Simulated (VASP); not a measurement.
# BaCoO3 (P6_3/mmc) in VASP: notebook, part 2 of 2

VASP 6.6.1.

## Step 3: Single point, PBEsol, collinear spin, ferromagnetic start

File INCAR:

```
PREC = Accurate
ENCUT = 520
EDIFF = 1E-6
ISMEAR = -1
SIGMA = 0.05
LREAL = F
LASPH = T
NELM = 150
ALGO = Normal
ISIF = 2
LWAVE = F
LCHARG = T
ISPIN = 2
MAGMOM = 0 0 2 2 0 0 0 0 0 0
LORBIT = 11
NUPDOWN = 4.0
LMAXMIX = 4
GGA = PS
LELF = T
LVHAR = T
NBANDS = 52
```

File KPOINTS:

```
Automatic mesh
0
Gamma
  5 5 5
```

File POSCAR:

```
BaCoO3
1.0
    5.5900000000      0.0000000000      0.0000000000
   -2.7950000000      4.8410820072      0.0000000000
    0.0000000000      0.0000000000      4.8200000000
Ba Co O
2 2 6
Direct
    0.6666666667      0.3333333333      0.7500000000
    0.3333333333      0.6666666667      0.2500000000
    0.0000000000      0.0000000000      0.5000000000
    0.0000000000      0.0000000000      0.0000000000
    0.6666599999      0.8333300000      0.7500000000
    0.8333300000      0.1666700000      0.2500000000
    0.1666700000      0.3333400001      0.7500000000
    0.3333400001      0.1666700000      0.2500000000
    0.1666700000      0.8333300000      0.7500000000
    0.8333300000      0.6666599999      0.2500000000
```

Potentials or basis: VASP PAW PBE potentials, release 64 (Ba_sv, Co, O).

Started as:

```console
> cat potpaw_PBE.64/Ba_sv/POTCAR potpaw_PBE.64/Co/POTCAR potpaw_PBE.64/O/POTCAR > POTCAR
> mpirun -np 1 vasp_std > vasp.out
```

OUTCAR:

```text
PREC = Accurate
   ENCUT = 520
   EDIFF = 1E-6
   ISMEAR = -1
   LREAL = F
   LASPH = T
   NELM = 150
   ISIF = 2
   ISPIN = 2
   LORBIT = 11
   NUPDOWN = 4.0
   GGA = PS

 ion  position               nearest neighbor table
   1  0.667  0.333  0.750-   7 2.79   5 2.79   9 2.80   9 2.80   7 2.80   5 2.80   6 2.90   6 2.90
                             8 2.90   8 2.90  10 2.90  10 2.90   3 3.45   4 3.45   3 3.45   4 3.45
   2  0.333  0.667  0.250-  10 2.79   8 2.79   6 2.80   6 2.80  10 2.80   8 2.80   9 2.90   9 2.90
                             5 2.90   5 2.90   7 2.90   7 2.90   3 3.45   4 3.45   3 3.45   4 3.45
   3  0.000  0.000  0.500-   6 2.01   9 2.01   8 2.01   5 2.01   7 2.01  10 2.01   4 2.41   4 2.41
                             1 3.45   2 3.45   1 3.45   2 3.45   1 3.45   2 3.45
   4  0.000  0.000  0.000-   6 2.01   9 2.01   8 2.01   5 2.01   7 2.01  10 2.01   3 2.41   3 2.41
                             1 3.45   2 3.45   1 3.45   2 3.45   1 3.45   2 3.45
   5  0.667  0.833  0.750-   3 2.01   4 2.01   1 2.79   1 2.80   2 2.90   2 2.90
   6  0.833  0.167  0.250-   3 2.01   4 2.01   2 2.80   2 2.80   1 2.90   1 2.90
   7  0.167  0.333  0.750-   3 2.01   4 2.01   1 2.79   1 2.80   2 2.90   2 2.90
   8  0.333  0.167  0.250-   3 2.01   4 2.01   2 2.79   2 2.80   1 2.90   1 2.90
   9  0.167  0.833  0.750-   3 2.01   4 2.01   1 2.80   1 2.80   2 2.90   2 2.90
  10  0.833  0.667  0.250-   3 2.01   4 2.01   2 2.79   2 2.80   1 2.90   1 2.90

  LATTYP: Found a hexagonal cell.
 ALAT       =     5.5900000000
 C/A-ratio  =     0.8622540250

  Lattice vectors:

 A1 = (   5.5900000000,   0.0000000000,   0.0000000000)
 A2 = (  -2.7950000000,   4.8410820072,   0.0000000000)
 A3 = (   0.0000000000,   0.0000000000,   4.8200000000)

Analysis of symmetry for initial positions (statically):
=====================================================================
 Subroutine PRICEL returns:
 Original cell was already a primitive cell.

 Routine SETGRP: Setting up the symmetry group for a
 hexagonal supercell.

 Subroutine GETGRP returns: Found 24 space group operations
 (whereof 12 operations were pure point group operations)
[... 1759 lines left out ...]

------------------------ aborting loop because EDIFF is reached ----------------------------------------

  FORCE on cell =-STRESS in cart. coord.  units (eV):
  Direction    XX          YY          ZZ          XY          YZ          ZX
  --------------------------------------------------------------------------------------
  -------------------------------------------------------------------------------------
  Total       -7.9725850     -7.9725850     -8.5940236      0.0000000     -0.0000000      0.0000000
  in kB      -97.9283535    -97.9283535   -105.5615698      0.0000000     -0.0000000      0.0000000
  external PRESSURE =    -100.4727589 kB  Pullay stress =       0.0000000 kB

 VOLUME and BASIS-vectors are now :
 -----------------------------------------------------------------------------
  energy-cutoff  :      520.00
  volume of cell :      130.44
      direct lattice vectors                 reciprocal lattice vectors
     5.590000000  0.000000000  0.000000000     0.178890877  0.103282696  0.000000000
    -2.795000000  4.841082007  0.000000000     0.000000000  0.206565391  0.000000000
     0.000000000  0.000000000  4.820000000     0.000000000  0.000000000  0.207468880

 POSITION                                       TOTAL-FORCE (eV/Angst)
 -----------------------------------------------------------------------------------
      2.79500      1.61369      3.61500         0.000000      0.000000      0.000000
     -0.00000      3.22739      1.20500         0.000000      0.000000      0.000000
      0.00000      0.00000      2.41000        -0.000000      0.000000      0.000000
      0.00000      0.00000      0.00000        -0.000000      0.000000      0.000000
      1.39747      4.03422      3.61500         2.212235      1.277234      0.000000
      4.19247      0.80686      1.20500         2.212235     -1.277234      0.000000
     -0.00000      1.61373      3.61500         0.000000     -2.554469      0.000000
      1.39753      0.80686      1.20500        -2.212235     -1.277234      0.000000
     -1.39747      4.03422      3.61500        -2.212235      1.277234     -0.000000
      2.79500      3.22736      1.20500         0.000000      2.554469      0.000000
 -----------------------------------------------------------------------------------
    total drift:                               -0.000000      0.000000      0.000000

  FREE ENERGIE OF THE ION-ELECTRON SYSTEM (eV)
  ---------------------------------------------------
  free  energy   TOTEN  =       -67.4965325545 eV

  energy  without entropy=      -67.4187222712  energy(sigma->0) =      -67.45762741

 total charge

# of ion       s       p       d       tot
------------------------------------------
    1        1.999   5.621   0.286   7.906
    2        1.999   5.621   0.286   7.906
    3        0.399   0.581   7.095   8.074
    4        0.399   0.581   7.095   8.074
    5        1.575   3.303   0.000   4.878
    6        1.575   3.303   0.000   4.878
    7        1.575   3.303   0.000   4.878
    8        1.575   3.303   0.000   4.878
    9        1.575   3.303   0.000   4.878
   10        1.575   3.303   0.000   4.878
--------------------------------------------------
tot         14.246  32.221  14.762  61.228

 magnetization (x)

# of ion       s       p       d       tot
------------------------------------------
    1        0.001   0.009   0.007   0.017
    2        0.001   0.009   0.007   0.017
    3        0.002   0.001   1.474   1.476
    4        0.002   0.001   1.474   1.476
    5        0.004   0.131   0.000   0.134
    6        0.004   0.131   0.000   0.134
    7        0.004   0.131   0.000   0.134
    8        0.004   0.131   0.000   0.134
    9        0.004   0.131   0.000   0.134
   10        0.004   0.131   0.000   0.134
--------------------------------------------------
tot          0.029   0.803   2.961   3.793
```

OSZICAR:

```text
N       E                     dE             d eps       ncg     rms          rms(c)
DAV:   1     0.781514342500E+03    0.78151E+03   -0.33959E+04  3120   0.148E+03
[... 11 lines left out ...]
DAV:  13    -0.674965988342E+02    0.63987E-03   -0.32078E-03  4664   0.645E-01    0.249E-01
DAV:  14    -0.674965471271E+02    0.51707E-04   -0.57581E-04  4176   0.127E-01    0.171E-01
DAV:  15    -0.674965289720E+02    0.18155E-04   -0.22756E-04  4640   0.164E-01    0.775E-02
DAV:  16    -0.674965356120E+02   -0.66400E-05   -0.28582E-05  4760   0.688E-02    0.405E-02
DAV:  17    -0.674965342762E+02    0.13358E-05   -0.34473E-06  3272   0.137E-02    0.219E-02
DAV:  18    -0.674965331475E+02    0.11288E-05   -0.29675E-06  2848   0.868E-03    0.931E-03
DAV:  19    -0.674965325545E+02    0.59295E-06   -0.44082E-07  1916   0.119E-02
   1 F= -.67496533E+02 E0= -.67457627E+02  d E =-.778103E-01  mag=     4.0000
```

Wall time 7.4 min (1 thread of Oxide Virtual Turin-like, shared host); peak memory 0.34 GiB.

Results:

- Free energy: -67.4965 eV
- Pressure: -10.0 GPa
- Largest force: 2.554 eV/Å
- Net moment: 4.00 μB per cell
- Site moments: Ba +0.02; Co +1.48; O +0.13 μB
- Valence electrons inside the program's atomic spheres: Ba 7.91; Co 8.07; O 4.88

Forces on the atoms (eV/Å):
```
Ba   0.000  0.000  0.000
Ba   0.000  0.000  0.000
Co   0.000  0.000  0.000
Co   0.000  0.000  0.000
O    2.212  1.277  0.000
O    2.212 -1.277  0.000
O    0.000 -2.554  0.000
O   -2.212 -1.277  0.000
O   -2.212  1.277  0.000
O    0.000  2.554  0.000
```

Stress tensor (GPa, compression positive):
```
 -9.79   0.00   0.00
  0.00  -9.79   0.00
  0.00   0.00 -10.56
```

Caveat: the cell stands under tension; the PAW data sets were made with another functional, which shifts forces and pressure a little; the total moment is fixed, so each spin has its own Fermi level and the state may be an excited one.
